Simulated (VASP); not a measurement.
# Li3Pt in VASP: further runs

Li3Pt is run at these levels: PBEsol; tasks: single point.

Program: VASP 6.6.1. These are calculated values, not measurements. Logs are shortened: lines on timing, memory, paths and dates and some standing lists are left out, and cuts for length are marked.

## (1) The cell of the first run

It takes space group Fm-3m (No. 225, cubic). Conventional cell: a = 5.975 Å, b = 5.975 Å, c = 5.975 Å, α = 90.00°, β = 90.00°, γ = 90.00°. Li (site symmetry -43m) has 10 Li at 2.59 to 2.99 Å and 4 Pt at 2.59 Å within 3.4 Å. Li (site symmetry m-3m) has 8 Li at 2.59 Å and 6 Pt at 2.99 Å within 3.4 Å. Pt (site symmetry m-3m) has 14 Li at 2.59 to 2.99 Å within 3.4 Å.

## (2) Single point, PBEsol (strained)

Contents of INCAR:

```
  PREC = Accurate
  ENCUT = 520
  EDIFF = 1E-6
  ISMEAR = 0
  SIGMA = 0.1
  LREAL = False
  LASPH = True
  NELM = 60
  ALGO = Normal
  ISIF = 2
  LWAVE = False
  LCHARG = True
  GGA = PS
  LELF = True
  LVHAR = True
  NBANDS = 18
```

Contents of KPOINTS:

```
Automatic mesh
0
Gamma
  12 12 12
```

Contents of POSCAR:

```
Li3Pt
1.0
    0.0000000000      2.9874069686      2.9874069686
    2.9874069686      0.0000000000      2.9874069686
    2.9874069686      2.9874069686      0.0000000000
Li Pt
3 1
Direct
    0.2500000000      0.2500000000      0.2500000000
    0.7500000000      0.7500000000      0.7500000000
    0.5000000000      0.5000000000      0.5000000000
    0.0000000000      0.0000000000      0.0000000000
```

Potentials or basis: VASP PAW PBE potentials, release 64 (Li_sv, Pt).

Launch:

```console
> cat potpaw_PBE.64/Li_sv/POTCAR potpaw_PBE.64/Pt/POTCAR > POTCAR
> mpirun -np 1 vasp_std > vasp.out
```

OUTCAR:

```text
PREC = Accurate
   ENCUT = 520
   EDIFF = 1E-6
   ISMEAR = 0
   LREAL = False
   LASPH = True
   NELM = 60
   ISIF = 2
   GGA = PS

 ion  position               nearest neighbor table
   1  0.250  0.250  0.250-   4 2.59   4 2.59   4 2.59   3 2.59   4 2.59   3 2.59   3 2.59   3 2.59

   2  0.750  0.750  0.750-   3 2.59   3 2.59   3 2.59   3 2.59   4 2.59   4 2.59   4 2.59   4 2.59

   3  0.500  0.500  0.500-   1 2.59   1 2.59   1 2.59   1 2.59   2 2.59   2 2.59   2 2.59   2 2.59
                             4 2.99   4 2.99   4 2.99   4 2.99   4 2.99   4 2.99
   4  0.000  0.000  0.000-   2 2.59   2 2.59   2 2.59   1 2.59   2 2.59   1 2.59   1 2.59   1 2.59
                             3 2.99   3 2.99   3 2.99   3 2.99   3 2.99   3 2.99

  LATTYP: Found a face centered cubic cell.
 ALAT       =     5.9748139372

  Lattice vectors:

 A1 = (   0.0000000000,   2.9874069686,   2.9874069686)
 A2 = (   2.9874069686,   0.0000000000,   2.9874069686)
 A3 = (   2.9874069686,   2.9874069686,   0.0000000000)

Analysis of symmetry for initial positions (statically):
=====================================================================
 Subroutine PRICEL returns:
 Original cell was already a primitive cell.

 Routine SETGRP: Setting up the symmetry group for a
 face centered cubic supercell.

 Subroutine GETGRP returns: Found 48 space group operations
 (whereof 48 operations were pure point group operations)
 out of a pool of 48 trial point group operations.

The static configuration has the point symmetry O_h .

Analysis of symmetry for dynamics (positions and initial velocities):
=====================================================================
 Subroutine PRICEL returns:
 Original cell was already a primitive cell.

 Routine SETGRP: Setting up the symmetry group for a
 face centered cubic supercell.

 Subroutine GETGRP returns: Found 48 space group operations
 (whereof 48 operations were pure point group operations)
 out of a pool of 48 trial point group operations.

The dynamic configuration has the point symmetry O_h .

 Subroutine INISYM returns: Found 48 space group operations
 (whereof 48 operations are pure point group operations),
 and found     1 'primitive' translations

----------------------------------------------------------------------------------------

                                     Primitive cell

  volume of cell :      53.3228

[... 86 lines left out ...]
   ISPIN  =      1    spin polarized calculation?
   LNONCOLLINEAR =      F non collinear calculations
   LSORBIT =      F    spin-orbit coupling
   LASPH  =      T    aspherical Exc in radial PAW
   ENCUT  =  520.0 eV  38.22 Ry    6.18 a.u.   7.86  7.86  7.86*2*pi/ulx,y,z
   NELM   =     60;   NELMIN=  2; NELMDL= -5     # of ELM steps
   EDIFF  = 0.1E-05   stopping-criterion for ELM
   LREAL  =      F    real-space projection
[... 7 lines left out ...]
   TEBEG  =    0.0;   TEEND  =   0.0 temperature during run
   PSTRESS=    0.0 pullay stress
   NELECT =      19.0000    total number of electrons
   NUPDOWN=      -1.0000    fix difference up-down
   EMIN   =  10.00;   EMAX   =-10.00  energy-range for DOS
   EFERMI =   0.00;   METHOD = LEGACY
   ISMEAR =     0;   SIGMA  =   0.10  broadening in eV -4-tet -1-fermi 0-gaus
   EFERMI_NEDOS =   21; number of points for ismear=-14 and -15
   IALGO  =     38    algorithm
   IMIX   =      4    mixing-type and parameters
     AMIX     =   0.40;   BMIX     =  1.00
     AMIX_MAG =   1.60;   BMIX_MAG =  1.00
  volume/ion in A,a.u.               =      13.33        89.96
  Fermi-wavevector in a.u.,A,eV,Ry     =   1.160615  2.193245 18.327428  1.347028
  Thomas-Fermi vector in A             =   2.297196
   LORBIT       =      0    0 simple, 1 ext, 2 COOP (PROOUT), +10 PAW based schemes
   GGA     = PS    functional components
   LHFCALC =     F    Hartree Fock is set to
   AEXX    =    0.0000 exact exchange contribution
   IVDW    =     0    specifies the selected vdW correction
   LEPSILON=     F    determine dielectric tensor
   LRPA    =     F    only Hartree local field effects (RPA)
 non-spin polarized calculation
 Gauss-broadening in eV      SIGMA  =   0.10
  energy-cutoff  :      520.00
  volume of cell :       53.32
 maximum number of plane-waves:      1459
   NGX = 15   NGY = 15   NGZ = 15

 number of electron      19.0000029 magnetization

 Free energy of the ion-electron system (eV)
  ---------------------------------------------------
  ext. energy  EPLUGINS =         0.00000000
  ---------------------------------------------------
  free energy    TOTEN  =       -14.27412526 eV

  energy without entropy =      -14.26709396  energy(sigma->0) =      -14.27060961

 E-fermi :   4.0985     XC(G=0):  -9.8012

 val. band max:        4.0868832674   @ k =   0.5000   0.4167   0.0833
 cond. band min:       4.0989128566   @ k =  -0.3333   0.2500   0.0000
 fundamental gap:      0.0120295892
 Fermi energy:         4.0984669699

 k-point     1 :       0.0000    0.0000    0.0000
  band No.  band energies     occupation
      1     -41.0763      2.00000
      2     -40.3572      2.00000
      3     -40.3315      2.00000
      4      -1.4848      2.00000
      5       1.2741      2.00000
      6       1.2741      2.00000
[... 481 lines left out ...]
      5       1.2310      2.00000
      6       1.4529      2.00000
[... 10 lines left out ...]
     17      15.3517      0.00000
     18      16.5724      0.00000

 [... further k-points ...]

------------------------ aborting loop because EDIFF is reached ----------------------------------------

  FORCE on cell =-STRESS in cart. coord.  units (eV):
  Direction    XX          YY          ZZ          XY          YZ          ZX
  --------------------------------------------------------------------------------------
  -------------------------------------------------------------------------------------
  Total        0.2291846      0.2291846      0.2291846     -0.0000000      0.0000000     -0.0000000
  in kB        6.8862505      6.8862505      6.8862505     -0.0000000      0.0000000     -0.0000000
  external PRESSURE =       6.8862505 kB  Pullay stress =       0.0000000 kB

 VOLUME and BASIS-vectors are now :
 -----------------------------------------------------------------------------
  energy-cutoff  :      520.00
  volume of cell :       53.32
      direct lattice vectors                 reciprocal lattice vectors
     0.000000000  2.987406969  2.987406969    -0.167369229  0.167369229  0.167369229
     2.987406969  0.000000000  2.987406969     0.167369229 -0.167369229  0.167369229
     2.987406969  2.987406969  0.000000000     0.167369229  0.167369229 -0.167369229

 POSITION                                       TOTAL-FORCE (eV/Angst)
 -----------------------------------------------------------------------------------
      1.49370      1.49370      1.49370        -0.000000     -0.000000     -0.000000
      4.48111      4.48111      4.48111         0.000000      0.000000      0.000000
      2.98741      2.98741      2.98741         0.000000     -0.000000      0.000000
      0.00000      0.00000      0.00000         0.000000     -0.000000      0.000000
 -----------------------------------------------------------------------------------
    total drift:                                0.000000     -0.000000      0.000000

  FREE ENERGIE OF THE ION-ELECTRON SYSTEM (eV)
  ---------------------------------------------------
  free  energy   TOTEN  =       -14.2741252615 eV

  energy  without entropy=      -14.2670939637  energy(sigma->0) =      -14.27060961
```

It took 23 s on 1 thread of Intel Xeon Platinum 8559C (Emerald Rapids), shared host; peak memory 0.21 GiB.

What came out:

```
Free energy            : -14.2741 eV
Band gap on the k mesh : zero (an odd number of electrons rules out a gap without spin polarisation)
```

Caveat: the cell differs from its parent crystal (strained); the cutoff is under 1.25 times the usual one of these potentials, so pressure, stress and relaxed cells hold a basis-set (Pulay) error; the PAW data sets were made with another functional, which shifts forces and pressure a little; spin-orbit coupling is left out, which moves the levels of the heavy elements.

## (3) Single point, PBEsol (strained)

Contents of INCAR:

```
PREC = Accurate ; ENCUT = 520
EDIFF = 1E-6 ; ISMEAR = 0
SIGMA = 0.1 ; LREAL = F
LASPH = T ; NELM = 60
ALGO = Fast ; ISIF = 2
LWAVE = F ; LCHARG = F
GGA = PS ; NBANDS = 18
```

KPOINTS is that of step 2.

Contents of POSCAR:

```
Li3Pt
1.0
    0.0000000000      3.0552239789      3.0552239789
    3.0552239789      0.0000000000      3.0552239789
    3.0552239789      3.0552239789      0.0000000000
Li Pt
3 1
Direct
    0.2500000000      0.2500000000      0.2500000000
    0.7500000000      0.7500000000      0.7500000000
    0.5000000000      0.5000000000      0.5000000000
    0.0000000000      0.0000000000      0.0000000000
```

Potentials or basis: VASP PAW PBE potentials, release 64 (Li_sv, Pt).

Launch:

```console
> cat potpaw_PBE.64/Li_sv/POTCAR potpaw_PBE.64/Pt/POTCAR > POTCAR
> mpirun -np 1 vasp_std > vasp.out
```

Run time: 38 s. Hardware: 1 thread of Intel Xeon Platinum 8559C (Emerald Rapids), shared host; peak memory 0.22 GiB.

Results (log left out):

| Property | Result |
| --- | --- |
| Free energy | -14.2569 eV |
| Band gap on the k mesh | zero (an odd number of electrons rules out a gap without spin polarisation) |

Levels at points of the mesh, in eV from the Fermi level:
```tsv
k point	band 5	band 6	band 7	band 8	band 9	band 10	band 11	band 12	band 13	band 14
(0.00, 0.00, 0.00)	-2.62	-2.62	-2.62	-1.98	-1.98	4.86	4.86	4.86	7.41	7.41
(0.50, 0.00, 0.00)	-2.60	-2.60	-1.78	-1.78	-1.62	-1.53	3.93	3.93	5.87	5.87
(0.50, 0.50, 0.00)	-2.57	-1.76	-1.76	-1.72	-1.47	-0.74	0.65	0.65	5.56	8.09
```

Caveat: the cell differs from its parent crystal (strained); the cutoff is under 1.25 times the usual one of these potentials, so pressure, stress and relaxed cells hold a basis-set (Pulay) error; the PAW data sets were made with another functional, which shifts forces and pressure a little; spin-orbit coupling is left out, which moves the levels of the heavy elements.

## (4) Single point, PBEsol (strained)

Contents of INCAR:

```
SYSTEM = Li3Pt
PREC = Accurate ; ENCUT = 520
EDIFF = 1E-6 ; ISMEAR = 0
SIGMA = 0.1 ; LREAL = .FALSE.
LASPH = .TRUE. ; NELM = 60
ALGO = Normal ; ISIF = 2
LWAVE = .FALSE. ; LCHARG = .FALSE.
GGA = PS ; NBANDS = 18
```

Contents of KPOINTS:

```
Automatic mesh
0
G
  12 12 12
  0 0 0
```

Contents of POSCAR:

```
Li3Pt
1.0
    0.0000000000      3.0893279654      3.0893279654
    3.0893279654      0.0000000000      3.0893279654
    3.0893279654      3.0893279654      0.0000000000
Li Pt
3 1
Direct
    0.2500000000      0.2500000000      0.2500000000
    0.7500000000      0.7500000000      0.7500000000
    0.5000000000      0.5000000000      0.5000000000
    0.0000000000      0.0000000000      0.0000000000
```

Launch:

```console
> cat potpaw_PBE.64/Li_sv/POTCAR potpaw_PBE.64/Pt/POTCAR > POTCAR
> mpirun -np 1 vasp_std > vasp.out
```

Wall time 21 s (1 thread of Intel Xeon Platinum 8559C (Emerald Rapids), shared host); peak memory 0.21 GiB.

Results (log left out):

| Property | Result |
| --- | --- |
| Free energy | -14.2224 eV |
| Band gap on the k mesh | zero (an odd number of electrons rules out a gap without spin polarisation) |

Levels at points of the mesh, in eV from the Fermi level:
| k point | band 7 | band 8 | band 9 | band 10 | band 11 | band 12 |
| --- | --- | --- | --- | --- | --- | --- |
| (0.00, 0.00, 0.00) | -2.52 | -1.92 | -1.92 | 4.79 | 4.79 | 4.79 |
| (0.50, 0.00, 0.00) | -1.73 | -1.73 | -1.58 | -1.50 | 3.87 | 3.87 |
| (0.50, 0.50, 0.00) | -1.71 | -1.67 | -1.45 | -0.72 | 0.68 | 0.68 |

Caveat: the cell differs from its parent crystal (strained); the cutoff is under 1.25 times the usual one of these potentials, so pressure, stress and relaxed cells hold a basis-set (Pulay) error; the PAW data sets were made with another functional, which shifts forces and pressure a little; spin-orbit coupling is left out, which moves the levels of the heavy elements.

## (5) Single point, PBEsol (strained)

Contents of INCAR:

```
PREC     = Accurate       # precision mode
ENCUT    = 520            # plane-wave cutoff, eV
EDIFF    = 1E-7           # SCF threshold, eV
ISMEAR   = 0              # smearing method
SIGMA    = 0.1            # smearing width, eV
LREAL    = F              # projectors in reciprocal space
LASPH    = T              # aspherical terms in the spheres
NELM     = 60             # most SCF steps
ALGO     = Fast           # electronic algorithm
ISIF     = 2              # what is computed and relaxed
LWAVE    = F              # write WAVECAR
LCHARG   = F              # write CHGCAR
GGA      = PS             # functional
NBANDS   = 18             # bands
```

Contents of KPOINTS:

```
regular mesh
0
Gamma
  12 12 12
```

Contents of POSCAR:

```
Li3Pt
1.0
    0.0000000000      2.9096655178      2.8645544246
    2.9096655178      0.0000000000      2.8645544246
    2.9096655178      2.9096655178      0.0000000000
Li Pt
3 1
Direct
    0.2500000000      0.2500000000      0.2500000000
    0.7500000000      0.7500000000      0.7500000000
    0.5000000000      0.5000000000      0.5000000000
    0.0000000000      0.0000000000      0.0000000000
```

Launch:

```console
> cat potpaw_PBE.64/Li_sv/POTCAR potpaw_PBE.64/Pt/POTCAR > POTCAR
> mpirun -np 1 vasp_std > vasp.out
```

It took 2 min on 1 thread of Intel Xeon Platinum 8559C (Emerald Rapids), shared host; peak memory 0.26 GiB.

The run converged. Its results:

```yaml
Free_energy: -14.1615 eV
Band_gap_on_the_k_mesh: zero (an odd number of electrons rules out a gap without spin polarisation)
```

Levels at points of the mesh, in eV from the Fermi level:
```
           k point  band 6  band 7  band 8  band 9  band 10  band 11  band 12  band 13
(0.00, 0.00, 0.00)   -3.15   -3.13   -2.35   -2.32     5.20     5.22     5.22     8.21
(0.50, 0.00, 0.00)   -3.11   -2.09   -2.05   -1.79    -1.68     4.13     4.29     6.51
(0.50, 0.50, 0.00)   -2.03   -2.03   -1.98   -1.51    -0.75     0.42     0.42     6.58
(0.50, 0.00, 0.50)   -2.06   -2.01   -1.99   -1.55    -0.85     0.53     0.54     6.69
```

Caveat: the cell differs from its parent crystal (strained); the cutoff is under 1.25 times the usual one of these potentials, so pressure, stress and relaxed cells hold a basis-set (Pulay) error; the PAW data sets were made with another functional, which shifts forces and pressure a little; spin-orbit coupling is left out, which moves the levels of the heavy elements.

## (6) Summary

```csv
cell,gap on the mesh (eV)
"a = 4.225 Å, angles 60.0°, 4 atoms",none
"a = 4.321 Å, angles 60.0°, 4 atoms",none
"a = 4.369 Å, angles 60.0°, 4 atoms",none
"a = 4.083, b = 4.083, c = 4.115 Å, angles 59.7, 59.7, 60.5°, 4 atoms",none
```

Alike in all rows: task single point; level PBEsol; potentials or basis VASP PAW PBE potentials, release 64 (Li_sv, Pt); no spin polarisation; k mesh 12 × 12 × 12; cutoff (eV) 520; smearing gaussian 0.1 eV.

Caveats: the cutoff is under 1.25 times the usual one of these potentials, so pressure, stress and relaxed cells hold a basis-set (Pulay) error; the PAW data sets were made with another functional, which shifts forces and pressure a little; spin-orbit coupling is left out, which moves the levels of the heavy elements.

Absolute energies hang on the potentials; compare differences alone.
